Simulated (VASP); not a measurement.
# YZn (Pm-3m) in VASP: notebook

The runs below take YZn through relaxation of cell and atoms, with PBEsol.

All numbers are computed with VASP 6.6.1; they aren't measurements. Logs are shortened: lines on timing, memory, paths and dates and some standing lists are left out, and cuts for length are marked.

## 1. The cell of the first run

The structure is cubic, space group Pm-3m (No. 221). Conventional cell: a = 3.522 Å, b = 3.522 Å, c = 3.522 Å, α = 90.00°, β = 90.00°, γ = 90.00°. Y (site symmetry m-3m) has 8 Zn at 3.05 Å and 6 Y at 3.52 Å within 4.0 Å. Within 4.0 Å of Zn (site symmetry m-3m) lie 8 Y at 3.05 Å and 6 Zn at 3.52 Å.

## 2. Relaxation of cell and atoms, PBEsol, target pressure 10 GPa, at which the enthalpy is minimised

File INCAR:

```
PREC = Accurate ; ENCUT = 600
EDIFF = 1E-6 ; ISMEAR = -1
SIGMA = 0.05 ; LREAL = False
LASPH = True ; NELM = 60
ALGO = Normal ; ISIF = 3
LWAVE = False ; LCHARG = False
GGA = PS ; IBRION = 2
NSW = 100 ; EDIFFG = -0.002
PSTRESS = 100.0
```

File KPOINTS:

```
Automatic mesh
0
Gamma
  14 14 14
```

File POSCAR:

```
YZn
1.0
    3.5220722616      0.0000000000      0.0000000000
    0.0000000000      3.5220722616      0.0000000000
    0.0000000000      0.0000000000      3.5220722616
Y Zn
1 1
Direct
    0.0000000000      0.0000000000      0.0000000000
    0.5000000000      0.5000000000      0.5000000000
```

Potentials or basis: VASP PAW PBE potentials, release 64 (Y_sv, Zn).

Command:

```
> cat potpaw_PBE.64/Y_sv/POTCAR potpaw_PBE.64/Zn/POTCAR > POTCAR
> mpirun -np 1 vasp_std > vasp.out
```

OUTCAR:

```text
PREC = Accurate
   ENCUT = 600
   EDIFF = 1E-6
   ISMEAR = -1
   LREAL = False
   LASPH = True
   NELM = 60
   ISIF = 3
   GGA = PS
   IBRION = 2
   NSW = 100
   EDIFFG = -0.002
   PSTRESS = 100.0

 ion  position               nearest neighbor table
   1  0.000  0.000  0.000-   2 3.05   2 3.05   2 3.05   2 3.05   2 3.05   2 3.05   2 3.05   2 3.05

   2  0.500  0.500  0.500-   1 3.05   1 3.05   1 3.05   1 3.05   1 3.05   1 3.05   1 3.05   1 3.05

  LATTYP: Found a simple cubic cell.
 ALAT       =     3.5220722616

  Lattice vectors:

 A1 = (   3.5220722616,   0.0000000000,   0.0000000000)
 A2 = (   0.0000000000,   3.5220722616,   0.0000000000)
 A3 = (   0.0000000000,   0.0000000000,   3.5220722616)

Analysis of symmetry for initial positions (statically):
=====================================================================
 Subroutine PRICEL returns:
 Original cell was already a primitive cell.

 Routine SETGRP: Setting up the symmetry group for a
 simple cubic supercell.

 Subroutine GETGRP returns: Found 48 space group operations
 (whereof 48 operations were pure point group operations)
 out of a pool of 48 trial point group operations.

The static configuration has the point symmetry O_h .

Analysis of symmetry for dynamics (positions and initial velocities):
=====================================================================
 Subroutine PRICEL returns:
 Original cell was already a primitive cell.

 Routine SETGRP: Setting up the symmetry group for a
 simple cubic supercell.

 Subroutine GETGRP returns: Found 48 space group operations
 (whereof 48 operations were pure point group operations)
 out of a pool of 48 trial point group operations.

The dynamic configuration has the point symmetry O_h .

 Subroutine INISYM returns: Found 48 space group operations
 (whereof 48 operations are pure point group operations),
 and found     1 'primitive' translations

----------------------------------------------------------------------------------------

                                     Primitive cell

  volume of cell :      43.6913

  direct lattice vectors                    reciprocal lattice vectors
     3.522072262  0.000000000  0.000000000     0.283923760  0.000000000  0.000000000
     0.000000000  3.522072262  0.000000000     0.000000000  0.283923760  0.000000000
     0.000000000  0.000000000  3.522072262     0.000000000  0.000000000  0.283923760

  length of vectors
     3.522072262  3.522072262  3.522072262     0.283923760  0.283923760  0.283923760

  position of ions in fractional coordinates (direct lattice)
     0.000000000  0.000000000  0.000000000
     0.500000000  0.500000000  0.500000000

  ion indices of the primitive-cell ions
   primitive index   ion index
                 1           1
                 2           2

----------------------------------------------------------------------------------------

 KPOINTS: Automatic mesh

Automatic generation of k-mesh.
 Grid dimensions read from file:
 generate k-points for:   14   14   14

 Generating k-lattice:

  Cartesian coordinates                     Fractional coordinates (reciprocal lattice)
     0.020280269  0.000000000  0.000000000     0.071428571  0.000000000  0.000000000
     0.000000000  0.020280269  0.000000000     0.000000000  0.071428571  0.000000000
     0.000000000  0.000000000  0.020280269     0.000000000  0.000000000  0.071428571

  Length of vectors
     0.020280269  0.020280269  0.020280269

  Shift w.r.t. Gamma in fractional coordinates (k-lattice)
     0.000000000  0.000000000  0.000000000

 Subroutine IBZKPT returns following result:
 ===========================================

 Found    120 irreducible k-points:

 Following reciprocal coordinates:
            Coordinates               Weight
  0.000000  0.000000  0.000000      1.000000
  0.071429  0.000000  0.000000      6.000000
  0.142857  0.000000  0.000000      6.000000
  0.214286  0.000000  0.000000      6.000000
  0.285714  0.000000  0.000000      6.000000
  0.357143  0.000000  0.000000      6.000000
[... 16 lines left out ...]
  0.285714  0.214286  0.000000     24.000000
  0.357143  0.214286  0.000000     24.000000
 [... further k-points ...]
   k-points           NKPTS =    120   k-points in BZ     NKDIM =    120   number of bands    NBANDS=     15
   number of dos      NEDOS =    301   number of ions     NIONS =      2
   total plane-waves  NPLWV =  21952
   dimension x,y,z NGX =    28 NGY =   28 NGZ =   28
   dimension x,y,z NGXF=    56 NGYF=   56 NGZF=   56
   ions per type =               1   1
   NGX,Y,Z   is equivalent  to a cutoff of  13.22, 13.22, 13.22 a.u.
   NGXF,Y,Z  is equivalent  to a cutoff of  26.43, 26.43, 26.43 a.u.
 SYSTEM =  unknown system
   PREC   = accura    normal or accurate (medium, high low for compatibility)
   ISTART =      0    job   : 0-new  1-cont  2-samecut
   ICHARG =      2    charge: 1-file 2-atom 10-const
   ISPIN  =      1    spin polarized calculation?
   LNONCOLLINEAR =      F non collinear calculations
   LSORBIT =      F    spin-orbit coupling
   LASPH  =      T    aspherical Exc in radial PAW
   ENCUT  =  600.0 eV  44.10 Ry    6.64 a.u.   7.03  7.03  7.03*2*pi/ulx,y,z
   NELM   =     60;   NELMIN=  2; NELMDL= -5     # of ELM steps
   EDIFF  = 0.1E-05   stopping-criterion for ELM
   LREAL  =      F    real-space projection
   EDIFFG = -.2E-02   stopping-criterion for IOM
   NSW    =    100    number of steps for IOM
   IBRION =      2    ionic relax: 0-MD 1-quasi-New 2-CG
   NFREE  =      1    steps in history (QN), initial steepest desc. (CG)
   ISIF   =      3    stress and relaxation
   ISYM   =      2    0-nonsym 1-usesym 2-fastsym
   POTIM  = 0.5000    time-step for ionic-motion
   TEBEG  =    0.0;   TEEND  =   0.0 temperature during run
   PSTRESS=  100.0 pullay stress
   NELECT =      23.0000    total number of electrons
   NUPDOWN=      -1.0000    fix difference up-down
   EMIN   =  10.00;   EMAX   =-10.00  energy-range for DOS
   EFERMI =   0.00;   METHOD = LEGACY
   ISMEAR =    -1;   SIGMA  =   0.05  broadening in eV -4-tet -1-fermi 0-gaus
   EFERMI_NEDOS =   21; number of points for ismear=-14 and -15
   IALGO  =     38    algorithm
   IMIX   =      4    mixing-type and parameters
     AMIX     =   0.40;   BMIX     =  1.00
     AMIX_MAG =   1.60;   BMIX_MAG =  1.00
  volume/ion in A,a.u.               =      21.85       147.42
  Fermi-wavevector in a.u.,A,eV,Ry     =   1.321861  2.497955 23.773691  1.747317
  Thomas-Fermi vector in A             =   2.451584
   LORBIT       =      0    0 simple, 1 ext, 2 COOP (PROOUT), +10 PAW based schemes
   GGA     = PS    functional components
   LHFCALC =     F    Hartree Fock is set to
   AEXX    =    0.0000 exact exchange contribution
   IVDW    =     0    specifies the selected vdW correction
   LEPSILON=     F    determine dielectric tensor
   LRPA    =     F    only Hartree local field effects (RPA)
 conjugate gradient relaxation of ions
 non-spin polarized calculation
  energy-cutoff  :      600.00
  volume of cell :       43.69
 maximum number of plane-waves:      1472
   NGX = 15   NGY = 15   NGZ = 15

--------------------------------------- Ionic step        1  -------------------------------------------

 number of electron      23.0000026 magnetization

 Free energy of the ion-electron system (eV)
  ---------------------------------------------------
  ext. energy  EPLUGINS =         0.00000000
  ---------------------------------------------------
  free energy    TOTEN  =        -9.13627130 eV

  energy without entropy =       -9.11636293  energy(sigma->0) =       -9.12631711

 E-fermi :   3.2628     XC(G=0): -10.6754

 val. band max:        3.2625250399   @ k =   0.3571   0.2857   0.0714
 cond. band min:       3.2722356391   @ k =   0.1429   0.0000   0.0000
 fundamental gap:      0.0097105993
 Fermi energy:         3.2628209451

 k-point     1 :       0.0000    0.0000    0.0000
  band No.  band energies     occupation
      1     -39.2455      2.00000
      2     -19.1108      2.00000
      3     -19.1108      2.00000
      4     -19.1108      2.00000
      5      -3.9178      2.00000
      6      -3.8614      2.00000
      7      -3.8614      2.00000
      8      -3.6460      2.00000
      9      -3.6460      2.00000
     10      -3.6460      2.00000
     11       3.1981      1.56973
     12       3.1981      1.56973
     13       7.7170      0.00000
     14       7.7170      0.00000
     15       7.7170      0.00000
[... 397 lines left out ...]
 k-point    24 :       0.3571    0.2143    0.0000
  band No.  band energies     occupation
      1     -39.2110      2.00000
      2     -19.4146      2.00000
      3     -19.2316      2.00000
      4     -19.0687      2.00000
      5      -3.7801      2.00000
      6      -3.7519      2.00000
      7      -3.6980      2.00000
      8      -3.6599      2.00000
      9      -3.6430      2.00000
     10      -1.6216      2.00000
     11       1.6432      2.00000
     12       3.5600      0.00523
     13       4.5194      0.00000
     14       5.3776      0.00000
     15       6.9572      0.00000

 [... further k-points ...]

------------------------ aborting loop because EDIFF is reached ----------------------------------------

  FORCE on cell =-STRESS in cart. coord.  units (eV):
  Direction    XX          YY          ZZ          XY          YZ          ZX
  --------------------------------------------------------------------------------------
  -------------------------------------------------------------------------------------
  Total       -0.0216755     -0.0216755     -0.0216755      0.0000000      0.0000000     -0.0000000
  in kB       -0.7948484     -0.7948484     -0.7948484      0.0000000      0.0000000     -0.0000000
  external PRESSURE =    -100.7948484 kB  Pullay stress =     100.0000000 kB
[... 93 lines left out ...]
  FREE ENERGIE OF THE ION-ELECTRON SYSTEM (eV)
  ---------------------------------------------------
  free  energy   TOTEN  =        -8.9987540073 eV

  energy  without entropy=       -8.9786494760  energy(sigma->0) =       -8.98870174

  enthalpy is  TOTEN    =        -6.5805012131 eV   P V=        2.4182527942

[... ionic steps 4 to 12 ...]

--------------------------------------- Ionic step       13  -------------------------------------------

 number of electron      22.9999991 magnetization

------------------------ aborting loop because EDIFF is reached ----------------------------------------

  FORCE on cell =-STRESS in cart. coord.  units (eV):
  Direction    XX          YY          ZZ          XY          YZ          ZX
  --------------------------------------------------------------------------------------
  -------------------------------------------------------------------------------------
  Total        2.4285254      2.4285254      2.4285254      0.0000000     -0.0000000      0.0000000
  in kB      100.4953796    100.4953796    100.4953796      0.0000000     -0.0000000      0.0000000
  external PRESSURE =       0.4953796 kB  Pullay stress =     100.0000000 kB
[... 61 lines left out ...]
  enthalpy is  TOTEN    =        -6.5805109729 eV   P V=        2.4166078993

--------------------------------------- Ionic step       15  -------------------------------------------

 number of electron      22.9999991 magnetization

 Free energy of the ion-electron system (eV)
  ---------------------------------------------------
  ext. energy  EPLUGINS =         0.00000000
  ---------------------------------------------------
  free energy    TOTEN  =        -8.99709345 eV

  energy without entropy =       -8.97699172  energy(sigma->0) =       -8.98704259

 E-fermi :   3.9723     XC(G=0): -11.2402

 val. band max:        3.9719593669   @ k =   0.1429   0.1429   0.1429
 cond. band min:       3.9901268630   @ k =   0.2143   0.0714   0.0000
 fundamental gap:      0.0181674961
 Fermi energy:         3.9722812883

 k-point     1 :       0.0000    0.0000    0.0000
  band No.  band energies     occupation
      1     -38.1897      2.00000
      2     -18.0257      2.00000
      3     -18.0257      2.00000
      4     -18.0257      2.00000
      5      -3.6703      2.00000
      6      -3.4573      2.00000
      7      -3.4573      2.00000
      8      -3.1561      2.00000
      9      -3.1561      2.00000
     10      -3.1561      2.00000
     11       3.8116      1.92269
     12       3.8116      1.92269
     13       9.0022      0.00000
     14       9.0022      0.00000
     15       9.0022      0.00000
[... 397 lines left out ...]
 k-point    24 :       0.3571    0.2143    0.0000
  band No.  band energies     occupation
      1     -38.1313      2.00000
      2     -18.4857      2.00000
      3     -18.2081      2.00000
      4     -17.9613      2.00000
      5      -3.3460      2.00000
      6      -3.2899      2.00000
      7      -3.2234      2.00000
      8      -3.1709      2.00000
      9      -3.1582      2.00000
     10      -1.0966      2.00000
     11       2.2836      2.00000
     12       4.3008      0.00280
     13       5.3118      0.00000
     14       6.2514      0.00000
     15       8.0954      0.00000

 [... further k-points ...]

------------------------ aborting loop because EDIFF is reached ----------------------------------------

  FORCE on cell =-STRESS in cart. coord.  units (eV):
  Direction    XX          YY          ZZ          XY          YZ          ZX
  --------------------------------------------------------------------------------------
  -------------------------------------------------------------------------------------
  Total        2.4154062      2.4154062      2.4154062      0.0000000      0.0000000     -0.0000000
  in kB       99.9513267     99.9513267     99.9513267      0.0000000      0.0000000     -0.0000000
  external PRESSURE =      -0.0486733 kB  Pullay stress =     100.0000000 kB
[... 17 lines left out ...]
  FREE ENERGIE OF THE ION-ELECTRON SYSTEM (eV)
  ---------------------------------------------------
  free  energy   TOTEN  =        -8.9970934538 eV

  energy  without entropy=       -8.9769917220  energy(sigma->0) =       -8.98704259

  enthalpy is  TOTEN    =        -6.5805110642 eV   P V=        2.4165823896

 reached required accuracy - stopping structural energy minimisation
```

Run time: 6.1 min. Hardware: 1 thread of Intel Xeon Platinum 8488C (Sapphire Rapids), shared host; peak memory 0.28 GiB.

What came out:

| Quantity | Value |
| --- | --- |
| Free energy | -8.9971 eV |
| Relaxed volume | 19.36 Å³/atom |
| Relaxed cell | a = 3.383 Å, b = 3.383 Å, c = 3.383 Å, α = 90.00°, β = 90.00°, γ = 90.00° |
| Space group after relaxing (to 0.1 Å) | Pm-3m (No. 221) |
| Energy change on relaxing (the run minimises the enthalpy) | +69.6 meV/atom |
| Ionic steps | 15 |
| Pressure after relaxing | 10.0 GPa |
| Band gap on the k mesh | zero (an odd number of electrons rules out a gap without spin polarisation) |

Step by step:
```
step  energy change (eV)  largest force (eV/Å)  pressure (GPa)  volume (Å³)
   1              0.0000                0.0000           -0.08        43.69
   2              0.4282                0.0000           20.03        35.56
   3              0.1375                0.0000            9.90        38.74
   4              0.1435                0.0000           10.21        38.65
   5              0.1355                0.0000            9.79        38.78
   6              0.1397                0.0000           10.03        38.71
   7              0.1391                0.0000            9.95        38.72
   8              0.1395                0.0000            9.96        38.71
   9              0.1396                0.0000           10.05        38.71
  10              0.1392                0.0000           10.02        38.72
  11              0.1390                0.0000            9.98        38.72
  12              0.1391                0.0000            9.95        38.72
  13              0.1392                0.0000           10.05        38.72
  14              0.1392                0.0000            9.96        38.72
  15              0.1392                0.0000           10.00        38.72
```

Final structure:
```cif
data_structure
_symmetry_space_group_name_H-M 'P 1'
_symmetry_Int_Tables_number 1
_cell_length_a 3.3830
_cell_length_b 3.3830
_cell_length_c 3.3830
_cell_angle_alpha 90.000
_cell_angle_beta 90.000
_cell_angle_gamma 90.000
_cell_volume 38.72
loop_
_atom_site_label
_atom_site_type_symbol
_atom_site_fract_x
_atom_site_fract_y
_atom_site_fract_z
_atom_site_occupancy
Y1 Y 0.00000 0.00000 0.00000 1
Zn1 Zn 0.50000 0.50000 0.50000 1
```

Caveat: the cell is relaxed towards a set pressure, so the run minimises the enthalpy, not the energy; the PAW data sets were made with another functional, which shifts forces and pressure a little.

(Part 1 of 2 ends here.)
